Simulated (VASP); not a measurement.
# La7P8 (a cell with a defect) in VASP: notebook, part 2 of 2

VASP 6.6.1.

### Step 5. Single point, PBE

The input, INCAR:

```
SYSTEM = La7P8
ALGO = Fast
EDIFF = 1E-6
ENCUT = 520
GGA = PE
ISIF = 2
ISMEAR = 0
LASPH = .TRUE.
LCHARG = .TRUE.
LELF = .TRUE.
LREAL = Auto
LVHAR = .TRUE.
LWAVE = .FALSE.
NBANDS = 72
NELM = 100
PREC = Accurate
SIGMA = 0.1
```

The input, KPOINTS:

```
k-points
0
G
  2 2 2
  0 0 0
```

The input, POSCAR:

```
La7P8
1.0
    0.0000000000      6.0430460000      6.0430460000
    6.0430460000      0.0000000000      6.0430460000
    6.0430460000      6.0430460000      0.0000000000
La P
7 8
Direct
    0.0070233621     -0.0188106296      0.0075669621
    0.0141023252      0.0011441250      0.4997378805
   -0.4300160879      0.5010188570     -0.0002205841
    0.0070370141      0.5089282789      0.4799218805
    0.4951170320      0.0209558226     -0.0081536695
    0.4894247868      0.0010732170      0.4997737068
    0.4950223778      0.4932077300      0.5196571398
    0.2606280012      0.2549859789      0.2458621033
    0.2348242923      0.2477383095      0.7463974294
    0.2672959961      0.7469511237      0.2455514984
    0.2605165508      0.7472646245      0.7535636002
    0.7467268990      0.2148133574      0.2860196662
    0.7589387868      0.2553149521      0.7539100315
    0.7280975521      0.7544607471      0.2531147372
    0.7467168875      0.7873629458      0.7135063178
```

The run is started by

```
cat potpaw_PBE.64/La/POTCAR potpaw_PBE.64/P/POTCAR > POTCAR
mpirun -np 1 vasp_std > vasp.out
```

Run time: 31 min. Hardware: 1 thread of Intel Xeon 6975P-C (Granite Rapids), shared host; peak memory 0.65 GiB.

The run converged. Its results:

```
Free energy            : -95.0817 eV
Pressure               : 0.0 GPa
Largest force          : 1.066 eV/Å
Band gap on the k mesh : none (metal or under the smearing width)
```

Forces in eV/Å, atoms in the order of the input:
```
La   0.073 -0.017  0.103
La  -0.004 -0.017 -0.016
La   0.005 -0.756 -0.751
La   0.072  0.102 -0.020
La  -0.071  0.102 -0.028
La   0.000  0.109  0.109
La  -0.072 -0.025  0.103
P   -0.002  0.130  0.146
P   -0.127  0.117  0.115
P    0.122 -0.059 -0.059
P   -0.001  0.148  0.131
P    0.000 -0.131  0.238
P   -0.121 -0.058 -0.059
P    0.126  0.117  0.117
P    0.000  0.238 -0.130
```

Stress tensor (GPa, compression positive):
```
-0.40  0.00  0.00
 0.00  0.18 -0.26
 0.00 -0.26  0.17
```

Levels at points of the mesh, in eV from the Fermi level:
| k point | band 54 | band 55 | band 56 | band 57 | band 58 | band 59 | band 60 | band 61 | band 62 | band 63 |
| --- | --- | --- | --- | --- | --- | --- | --- | --- | --- | --- |
| (0.00, 0.00, 0.00) | -0.16 | -0.16 | -0.13 | -0.09 | 0.10 | 0.14 | 0.17 | 0.39 | 0.58 | 0.75 |
| (0.50, 0.00, 0.00) | -0.92 | -0.87 | -0.84 | -0.78 | -0.70 | 0.08 | 0.08 | 1.58 | 1.62 | 1.67 |
| (0.00, 0.50, 0.00) | -0.91 | -0.89 | -0.79 | -0.73 | -0.68 | 0.05 | 0.24 | 1.48 | 1.56 | 1.61 |
| (0.00, 0.00, 0.50) | -0.91 | -0.89 | -0.79 | -0.73 | -0.68 | 0.05 | 0.24 | 1.48 | 1.56 | 1.61 |
| (0.50, 0.50, 0.50) | -0.92 | -0.87 | -0.84 | -0.78 | -0.70 | 0.08 | 0.08 | 1.58 | 1.62 | 1.67 |
| (0.50, 0.50, 0.00) | -0.76 | -0.59 | -0.48 | -0.19 | -0.15 | -0.11 | 0.07 | 0.75 | 1.41 | 2.23 |
| (0.00, 0.50, 0.50) | -0.70 | -0.67 | -0.57 | -0.28 | -0.15 | -0.14 | -0.12 | 0.83 | 1.80 | 2.23 |
| (0.50, 0.00, 0.50) | -0.76 | -0.59 | -0.48 | -0.19 | -0.15 | -0.12 | 0.07 | 0.75 | 1.41 | 2.23 |

Caveat: the k mesh is coarse (spacing up to 0.45 Å⁻¹), so the values aren't converged.

### Step 6. Single point, PBE

The input, INCAR:

```
SYSTEM = La7P8
PREC = Accurate
ENCUT = 520
EDIFF = 1E-6
ISMEAR = 0
SIGMA = 0.1
LREAL = Auto
LASPH = .True.
NELM = 100
ALGO = Fast
ISIF = 2
LWAVE = .False.
LCHARG = .False.
GGA = PE
NBANDS = 72
```

The input, KPOINTS:

```
regular mesh
0
Gamma
  2 2 2
  0 0 0
```

The input, POSCAR:

```
La7P8
1.0
    0.0000000000      6.0430460000      6.0430460000
    6.0430460000      0.0000000000      6.0430460000
    6.0430460000      6.0430460000      0.0000000000
La P
7 8
Direct
   -0.0002764334      0.0008450209     -0.0000535326
   -0.0004667348      0.0005347469      0.5004096444
   -0.5004088998      0.5007827179      0.0000059573
   -0.0001152564      0.5004069967      0.5001807863
    0.4998542953      0.0004319841      0.0000086877
    0.5000472444      0.0005264729      0.4998114362
    0.4999942910      0.5006500861      0.4999534175
    0.2596314839      0.2418369809      0.2589212460
    0.2594686521      0.2421388154      0.7398389819
    0.2502745304      0.7527673130      0.2487352405
    0.2588152564      0.7603563666      0.7403806789
    0.7401255923      0.2415447442      0.2589841282
    0.7502420965      0.2525455706      0.7487804164
    0.7410049502      0.7606170795      0.2584919923
    0.7409202247      0.7605743858      0.7403817545
```

Potentials or basis: VASP PAW PBE potentials, release 64 (La, P).

The run is started by

```
cat potpaw_PBE.64/La/POTCAR potpaw_PBE.64/P/POTCAR > POTCAR
mpirun -np 1 vasp_std > vasp.out
```

Run time: 34 min. Hardware: 1 thread of Intel Xeon 6975P-C (Granite Rapids), shared host; peak memory 0.64 GiB.

The run converged. Its results:

```yaml
Free_energy: -95.5351 eV
Pressure: 0.2 GPa
Largest_force: 0.019 eV/Å
Band_gap_on_the_k_mesh: none (metal or under the smearing width)
```

Forces in eV/Å, atoms in the order of the input:
```
La  -0.006  0.007  0.001
La  -0.009 -0.001  0.012
La   0.003 -0.002  0.000
La   0.005 -0.006  0.012
La   0.010 -0.001  0.005
La   0.012 -0.003 -0.004
La   0.000 -0.008 -0.001
P    0.002  0.003 -0.001
P   -0.011  0.005  0.002
P   -0.008  0.001 -0.017
P    0.000  0.005  0.006
P    0.008  0.005  0.000
P   -0.002  0.000 -0.009
P    0.002  0.001 -0.001
P   -0.005 -0.007 -0.003
```

Levels at points of the mesh, in eV from the Fermi level:
| k point | band 55 | band 56 | band 57 | band 58 | band 59 | band 60 | band 61 | band 62 |
| --- | --- | --- | --- | --- | --- | --- | --- | --- |
| (0.00, 0.00, 0.00) | -0.09 | -0.09 | -0.09 | 0.22 | 0.22 | 0.22 | 0.37 | 0.37 |
| (0.50, 0.00, 0.00) | -0.95 | -0.94 | -0.89 | -0.89 | 0.14 | 0.14 | 1.62 | 1.68 |
| (0.00, 0.50, 0.00) | -0.95 | -0.94 | -0.89 | -0.89 | 0.13 | 0.14 | 1.63 | 1.68 |
| (0.00, 0.00, 0.50) | -0.95 | -0.94 | -0.89 | -0.89 | 0.13 | 0.14 | 1.62 | 1.68 |
| (0.50, 0.50, 0.50) | -0.95 | -0.94 | -0.89 | -0.89 | 0.14 | 0.14 | 1.62 | 1.69 |
| (0.50, 0.50, 0.00) | -0.64 | -0.64 | -0.11 | -0.11 | -0.11 | -0.11 | 0.67 | 1.53 |
| (0.00, 0.50, 0.50) | -0.64 | -0.64 | -0.11 | -0.11 | -0.11 | -0.11 | 0.67 | 1.53 |
| (0.50, 0.00, 0.50) | -0.64 | -0.64 | -0.11 | -0.11 | -0.11 | -0.11 | 0.67 | 1.53 |

Caveat: the k mesh is coarse (spacing up to 0.45 Å⁻¹), so the values aren't converged. The run has no spin-orbit coupling, so splittings on La are missing.

### Step 7. Summary

| cell | gap on the mesh (eV) | pressure (GPa) | largest force (eV/Å) |
| --- | --- | --- | --- |
| Imm2, 29.42 Å³/atom | none | 0.2 | 0.07 |
| Cm, 29.42 Å³/atom | none | 0.3 | 1.03 |
| P1, 29.42 Å³/atom | none | 0.2 | 0.02 |

Alike in all rows: task single point; level PBE; potentials or basis VASP PAW PBE potentials, release 64 (La, P); no spin polarisation; k mesh 2 × 2 × 2; cutoff (eV) 520; smearing gaussian 0.1 eV; the mesh is coarse, so values aren't converged.

Caveats: all runs use coarse meshes.

Absolute energies hang on the potentials; compare differences alone.
